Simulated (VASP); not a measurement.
# SrFeO3 (Pm-3m) in VASP: notebook

SrFeO3 is run at these levels: PBEsol; tasks: single point.

Everything below comes from runs of VASP 6.6.1. Logs are shortened: lines on timing, memory, paths and dates and some standing lists are left out, and cuts for length are marked.

### Step 1. The cell of the first run

The structure is cubic, space group Pm-3m (No. 221). Conventional cell: a = 3.709 Å, b = 3.709 Å, c = 3.709 Å, α = 90.00°, β = 90.00°, γ = 90.00°. Within 3.5 Å of Sr (site symmetry m-3m) lie 12 O at 2.62 Å and 8 Fe at 3.21 Å. Fe (site symmetry m-3m) has 6 O at 1.85 Å within 2.5 Å. O (site symmetry 4/mmm) has 2 Fe at 1.85 Å within 2.5 Å.

### Step 2. Single point, PBEsol, collinear spin, ferromagnetic start (10.21 Å³/atom)

The input, INCAR:

```
SYSTEM = SrFeO3
ALGO = Normal ; EDIFF = 1E-6
ENCUT = 520 ; GGA = PS
ISIF = 2 ; ISMEAR = 0
ISPIN = 2 ; LASPH = .True.
LCHARG = .False. ; LMAXMIX = 4
LORBIT = 11 ; LREAL = .False.
LWAVE = .False. ; MAGMOM = 0 2.88 0.18 0.18 0.18
NBANDS = 30 ; NELM = 150
PREC = Accurate ; SIGMA = 0.1
```

The input, KPOINTS:

```
k-points
0
Gamma
  10 10 10
  0 0 0
```

The input, POSCAR:

```
SrFeO3
1.0
    3.7093913073      0.0000000000      0.0000000000
    0.0000000000      3.7093913073      0.0000000000
    0.0000000000      0.0000000000      3.7093913073
Sr Fe O
1 1 3
Direct
    0.0000000000      0.0000000000      0.0000000000
    0.5000000000      0.5000000000      0.5000000000
    0.0000000000      0.5000000000      0.5000000000
    0.5000000000      0.0000000000      0.5000000000
    0.5000000000      0.5000000000      0.0000000000
```

Potentials or basis: VASP PAW PBE potentials, release 64 (Sr_sv, Fe, O).

Launch:

```sh
> cat potpaw_PBE.64/Sr_sv/POTCAR potpaw_PBE.64/Fe/POTCAR potpaw_PBE.64/O/POTCAR > POTCAR
> mpirun -np 1 vasp_std > vasp.out
```

OUTCAR:

```text
SYSTEM = SrFeO3
   EDIFF = 1E-6
   ENCUT = 520
   GGA = PS
   ISIF = 2
   ISMEAR = 0
   ISPIN = 2
   LASPH = .True.
   LORBIT = 11
   LREAL = .False.
   NELM = 150
   PREC = Accurate

 ion  position               nearest neighbor table
   1  0.000  0.000  0.000-   3 2.62   4 2.62   5 2.62   3 2.62   4 2.62   3 2.62   5 2.62   3 2.62
                             4 2.62   5 2.62   4 2.62   5 2.62   2 3.21   2 3.21   2 3.21   2 3.21
   2  0.500  0.500  0.500-   3 1.85   4 1.85   5 1.85   5 1.85   4 1.85   3 1.85   1 3.21   1 3.21
                             1 3.21   1 3.21   1 3.21   1 3.21   1 3.21   1 3.21
   3  0.000  0.500  0.500-   2 1.85   2 1.85   1 2.62   1 2.62   1 2.62   1 2.62
   4  0.500  0.000  0.500-   2 1.85   2 1.85   1 2.62   1 2.62   1 2.62   1 2.62
   5  0.500  0.500  0.000-   2 1.85   2 1.85   1 2.62   1 2.62   1 2.62   1 2.62

  LATTYP: Found a simple cubic cell.
 ALAT       =     3.7093913073

  Lattice vectors:

 A1 = (   3.7093913073,   0.0000000000,   0.0000000000)
 A2 = (   0.0000000000,   3.7093913073,   0.0000000000)
 A3 = (   0.0000000000,   0.0000000000,   3.7093913073)

Analysis of symmetry for initial positions (statically):
=====================================================================
 Subroutine PRICEL returns:
 Original cell was already a primitive cell.

 Routine SETGRP: Setting up the symmetry group for a
 simple cubic supercell.

 Subroutine GETGRP returns: Found 48 space group operations
 (whereof 48 operations were pure point group operations)
 out of a pool of 48 trial point group operations.

The static configuration has the point symmetry O_h .

Analysis of symmetry for dynamics (positions and initial velocities):
=====================================================================
 Subroutine PRICEL returns:
 Original cell was already a primitive cell.

 Routine SETGRP: Setting up the symmetry group for a
 simple cubic supercell.

 Subroutine GETGRP returns: Found 48 space group operations
 (whereof 48 operations were pure point group operations)
 out of a pool of 48 trial point group operations.

The dynamic configuration has the point symmetry O_h .

Analysis of structural, dynamic, and magnetic symmetry:
=====================================================================
 Subroutine PRICEL returns:
 Original cell was already a primitive cell.

 Routine SETGRP: Setting up the symmetry group for a
 simple cubic supercell.

 Subroutine GETGRP returns: Found 48 space group operations
 (whereof 48 operations were pure point group operations)
 out of a pool of 48 trial point group operations.

The overall configuration has the point symmetry O_h .

 Subroutine INISYM returns: Found 48 space group operations
 (whereof 48 operations are pure point group operations),
 and found     1 'primitive' translations

----------------------------------------------------------------------------------------

                                     Primitive cell

  volume of cell :      51.0397

  direct lattice vectors                    reciprocal lattice vectors
     3.709391307  0.000000000  0.000000000     0.269586009  0.000000000  0.000000000
     0.000000000  3.709391307  0.000000000     0.000000000  0.269586009  0.000000000
     0.000000000  0.000000000  3.709391307     0.000000000  0.000000000  0.269586009

  length of vectors
     3.709391307  3.709391307  3.709391307     0.269586009  0.269586009  0.269586009

  position of ions in fractional coordinates (direct lattice)
     0.000000000  0.000000000  0.000000000
     0.500000000  0.500000000  0.500000000
     0.000000000  0.500000000  0.500000000
     0.500000000  0.000000000  0.500000000
     0.500000000  0.500000000  0.000000000

  ion indices of the primitive-cell ions
   primitive index   ion index
                 1           1
                 2           2
                 3           3
                 4           4
                 5           5

----------------------------------------------------------------------------------------

 KPOINTS: k-points

Automatic generation of k-mesh.
 Grid dimensions read from file:
 generate k-points for:   10   10   10

 Generating k-lattice:

  Cartesian coordinates                     Fractional coordinates (reciprocal lattice)
     0.026958601  0.000000000  0.000000000     0.100000000  0.000000000  0.000000000
     0.000000000  0.026958601  0.000000000     0.000000000  0.100000000  0.000000000
     0.000000000  0.000000000  0.026958601     0.000000000  0.000000000  0.100000000

  Length of vectors
     0.026958601  0.026958601  0.026958601

  Shift w.r.t. Gamma in fractional coordinates (k-lattice)
     0.000000000  0.000000000  0.000000000

 Subroutine IBZKPT returns following result:
 ===========================================

 Found     56 irreducible k-points:

 Following reciprocal coordinates:
            Coordinates               Weight
  0.000000  0.000000  0.000000      1.000000
  0.100000  0.000000  0.000000      6.000000
  0.200000  0.000000  0.000000      6.000000
  0.300000  0.000000  0.000000      6.000000
  0.400000  0.000000  0.000000      6.000000
  0.500000  0.000000  0.000000      3.000000
[... 16 lines left out ...]
  0.200000  0.100000  0.100000     24.000000
  0.300000  0.100000  0.100000     24.000000
 [... further k-points ...]
   k-points           NKPTS =     56   k-points in BZ     NKDIM =     56   number of bands    NBANDS=     30
   number of dos      NEDOS =    301   number of ions     NIONS =      5
   total plane-waves  NPLWV =  21952
   dimension x,y,z NGX =    28 NGY =   28 NGZ =   28
   dimension x,y,z NGXF=    56 NGYF=   56 NGZF=   56
   ions per type =               1   1   3
   NGX,Y,Z   is equivalent  to a cutoff of  12.55, 12.55, 12.55 a.u.
   NGXF,Y,Z  is equivalent  to a cutoff of  25.10, 25.10, 25.10 a.u.
 SYSTEM =  SrFeO3
   PREC   = accura    normal or accurate (medium, high low for compatibility)
   ISTART =      0    job   : 0-new  1-cont  2-samecut
   ICHARG =      2    charge: 1-file 2-atom 10-const
   ISPIN  =      2    spin polarized calculation?
   LNONCOLLINEAR =      F non collinear calculations
   LSORBIT =      F    spin-orbit coupling
   LASPH  =      T    aspherical Exc in radial PAW
   ENCUT  =  520.0 eV  38.22 Ry    6.18 a.u.   6.90  6.90  6.90*2*pi/ulx,y,z
   NELM   =    150;   NELMIN=  2; NELMDL= -5     # of ELM steps
   EDIFF  = 0.1E-05   stopping-criterion for ELM
   LREAL  =      F    real-space projection
   EDIFFG = 0.1E-04   stopping-criterion for IOM
   NSW    =      0    number of steps for IOM
   IBRION =     -1    ionic relax: 0-MD 1-quasi-New 2-CG
   NFREE  =      0    steps in history (QN), initial steepest desc. (CG)
   ISIF   =      2    stress and relaxation
   ISYM   =      2    0-nonsym 1-usesym 2-fastsym
   POTIM  = 0.5000    time-step for ionic-motion
   TEBEG  =    0.0;   TEEND  =   0.0 temperature during run
   PSTRESS=    0.0 pullay stress
   NELECT =      36.0000    total number of electrons
   NUPDOWN=      -1.0000    fix difference up-down
   EMIN   =  10.00;   EMAX   =-10.00  energy-range for DOS
   EFERMI =   0.00;   METHOD = LEGACY
   ISMEAR =     0;   SIGMA  =   0.10  broadening in eV -4-tet -1-fermi 0-gaus
   EFERMI_NEDOS =   21; number of points for ismear=-14 and -15
   IALGO  =     38    algorithm
   IMIX   =      4    mixing-type and parameters
     AMIX     =   0.40;   BMIX     =  1.00
     AMIX_MAG =   1.60;   BMIX_MAG =  1.00
  volume/ion in A,a.u.               =      10.21        68.89
  Fermi-wavevector in a.u.,A,eV,Ry     =   1.457269  2.753839 28.893774  2.123632
  Thomas-Fermi vector in A             =   2.574090
   LORBIT       =     11    0 simple, 1 ext, 2 COOP (PROOUT), +10 PAW based schemes
   GGA     = PS    functional components
   LHFCALC =     F    Hartree Fock is set to
   AEXX    =    0.0000 exact exchange contribution
   IVDW    =     0    specifies the selected vdW correction
   LEPSILON=     F    determine dielectric tensor
   LRPA    =     F    only Hartree local field effects (RPA)
 spin polarized calculation
 Gauss-broadening in eV      SIGMA  =   0.10
  energy-cutoff  :      520.00
  volume of cell :       51.04
 maximum number of plane-waves:      1406
 NGX is ok and might be reduce to    28
   NGX = 13   NGY = 13   NGZ = 13

 number of electron      35.9999993 magnetization       3.3687836

 Free energy of the ion-electron system (eV)
  ---------------------------------------------------
  ext. energy  EPLUGINS =         0.00000000
  ---------------------------------------------------
  free energy    TOTEN  =       -36.58378896 eV

  energy without entropy =      -36.57706777  energy(sigma->0) =      -36.58042836

 E-fermi :   4.6230     XC(G=0): -12.2676

 val. band max:        4.5490383051   @ k =   0.5000   0.5000   0.1000
 cond. band min:       4.6557239096   @ k =   0.2000   0.2000   0.1000
 fundamental gap:      0.1066856045
 Fermi energy:         4.6229946410

 spin component 1

 k-point     1 :       0.0000    0.0000    0.0000
  band No.  band energies     occupation
      1     -28.1701      1.00000
      2     -14.8212      1.00000
      3     -13.1182      1.00000
      4     -13.1182      1.00000
      5     -10.2647      1.00000
      6     -10.2647      1.00000
[... 22 lines left out ...]
     29      22.4630      0.00000
     30      22.4630      0.00000

 k-point     2 :       0.1000    0.0000    0.0000
  band No.  band energies     occupation
      1     -28.1648      1.00000
      2     -14.8195      1.00000
      3     -13.1650      1.00000
      4     -13.1122      1.00000
      5     -10.2539      1.00000
      6     -10.2539      1.00000
[... 22 lines left out ...]
     29      22.3364      0.00000
     30      22.4210      0.00000

 k-point     3 :       0.2000    0.0000    0.0000
  band No.  band energies     occupation
      1     -28.1511      1.00000
      2     -14.8285      1.00000
      3     -13.2519      1.00000
      4     -13.0966      1.00000
      5     -10.2255      1.00000
      6     -10.2255      1.00000
[... 682 lines left out ...]
     29      21.5643      0.00000
     30      21.9916      0.00000

 k-point    24 :       0.3000    0.1000    0.1000
  band No.  band energies     occupation
      1     -28.1248      1.00000
      2     -14.7837      1.00000
      3     -13.3514      1.00000
      4     -13.1153      1.00000
      5     -10.2087      1.00000
      6     -10.0935      1.00000
[... 22 lines left out ...]
     29      20.5300      0.00000
     30      21.3177      0.00000

 [... further k-points ...]

 spin component 2

 k-point     1 :       0.0000    0.0000    0.0000
  band No.  band energies     occupation
      1     -28.1556      1.00000
      2     -14.5152      1.00000
      3     -12.7520      1.00000
      4     -12.7520      1.00000
      5     -10.2425      1.00000
      6     -10.2425      1.00000
[... 22 lines left out ...]
     29      22.7666      0.00000
     30      22.7666      0.00000

 k-point     2 :       0.1000    0.0000    0.0000
  band No.  band energies     occupation
      1     -28.1504      1.00000
      2     -14.5163      1.00000
      3     -12.8082      1.00000
      4     -12.7457      1.00000
      5     -10.2319      1.00000
      6     -10.2319      1.00000
[... 22 lines left out ...]
     29      22.6436      0.00000
     30      22.7247      0.00000

 k-point     3 :       0.2000    0.0000    0.0000
  band No.  band energies     occupation
      1     -28.1370      1.00000
      2     -14.5328      1.00000
      3     -12.9129      1.00000
      4     -12.7296      1.00000
      5     -10.2040      1.00000
      6     -10.2040      1.00000
[... 682 lines left out ...]
     29      21.8682      0.00000
     30      22.3343      0.00000

 k-point    24 :       0.3000    0.1000    0.1000
  band No.  band energies     occupation
      1     -28.1112      1.00000
      2     -14.4981      1.00000
      3     -13.0344      1.00000
      4     -12.7564      1.00000
      5     -10.1827      1.00000
      6     -10.0594      1.00000
[... 22 lines left out ...]
     29      20.7757      0.00000
     30      21.7452      0.00000

 [... further k-points ...]

------------------------ aborting loop because EDIFF is reached ----------------------------------------

  FORCE on cell =-STRESS in cart. coord.  units (eV):
  Direction    XX          YY          ZZ          XY          YZ          ZX
  --------------------------------------------------------------------------------------
  -------------------------------------------------------------------------------------
  Total        4.5011673      4.5011673      4.5011673      0.0000000      0.0000000     -0.0000000
  in kB      141.2953243    141.2953243    141.2953243      0.0000000      0.0000000     -0.0000000
  external PRESSURE =     141.2953243 kB  Pullay stress =       0.0000000 kB

 VOLUME and BASIS-vectors are now :
 -----------------------------------------------------------------------------
  energy-cutoff  :      520.00
  volume of cell :       51.04
      direct lattice vectors                 reciprocal lattice vectors
     3.709391307  0.000000000  0.000000000     0.269586009  0.000000000  0.000000000
     0.000000000  3.709391307  0.000000000     0.000000000  0.269586009  0.000000000
     0.000000000  0.000000000  3.709391307     0.000000000  0.000000000  0.269586009

 POSITION                                       TOTAL-FORCE (eV/Angst)
 -----------------------------------------------------------------------------------
      0.00000      0.00000      0.00000         0.000000      0.000000      0.000000
      1.85470      1.85470      1.85470         0.000000      0.000000      0.000000
      0.00000      1.85470      1.85470         0.000000      0.000000      0.000000
      1.85470      0.00000      1.85470         0.000000      0.000000      0.000000
      1.85470      1.85470      0.00000         0.000000      0.000000      0.000000
 -----------------------------------------------------------------------------------
    total drift:                                0.000000      0.000000      0.000000

  FREE ENERGIE OF THE ION-ELECTRON SYSTEM (eV)
  ---------------------------------------------------
  free  energy   TOTEN  =       -36.5837889566 eV

  energy  without entropy=      -36.5770677666  energy(sigma->0) =      -36.58042836

 total charge

# of ion       s       p       d       tot
------------------------------------------
    1        2.005   5.789   0.269   8.063
    2        0.486   0.839   6.176   7.501
    3        1.566   3.460   0.000   5.025
    4        1.566   3.460   0.000   5.025
    5        1.566   3.460   0.000   5.025
--------------------------------------------------
tot          7.187  17.007   6.446  30.640

 magnetization (x)

# of ion       s       p       d       tot
------------------------------------------
    1        0.002   0.006   0.008   0.016
    2        0.013   0.012   2.656   2.681
    3        0.011   0.149   0.000   0.160
    4        0.011   0.149   0.000   0.160
    5        0.011   0.149   0.000   0.160
--------------------------------------------------
tot          0.048   0.465   2.664   3.178
```

Wall time 87 s (1 thread of Intel Xeon 6975P-C (Granite Rapids), shared host); peak memory 0.26 GiB.

What came out:

```yaml
Free_energy: -36.5838 eV
Pressure: 14.1 GPa
Net_moment: 3.37 μB per cell
Site_moments: Sr +0.02; Fe +2.68; O +0.16 μB
Valence_electrons_inside_the_program's_atomic_spheres: Sr 8.06; Fe 7.50; O 5.03
```

Caveat: the cell stands under pressure; the PAW data sets were made with another functional, which shifts forces and pressure a little; a cell with one magnetic atom can't hold antiferromagnetic order, which such compounds often take; semilocal functionals often make such compounds metallic where correlation or magnetic order opens a gap, which also shifts bond lengths. With open d or f shells a metallic result of PBEsol can be an artefact of self-interaction; +U or a hybrid may open a gap.

(Continued in part 2 of 2.)
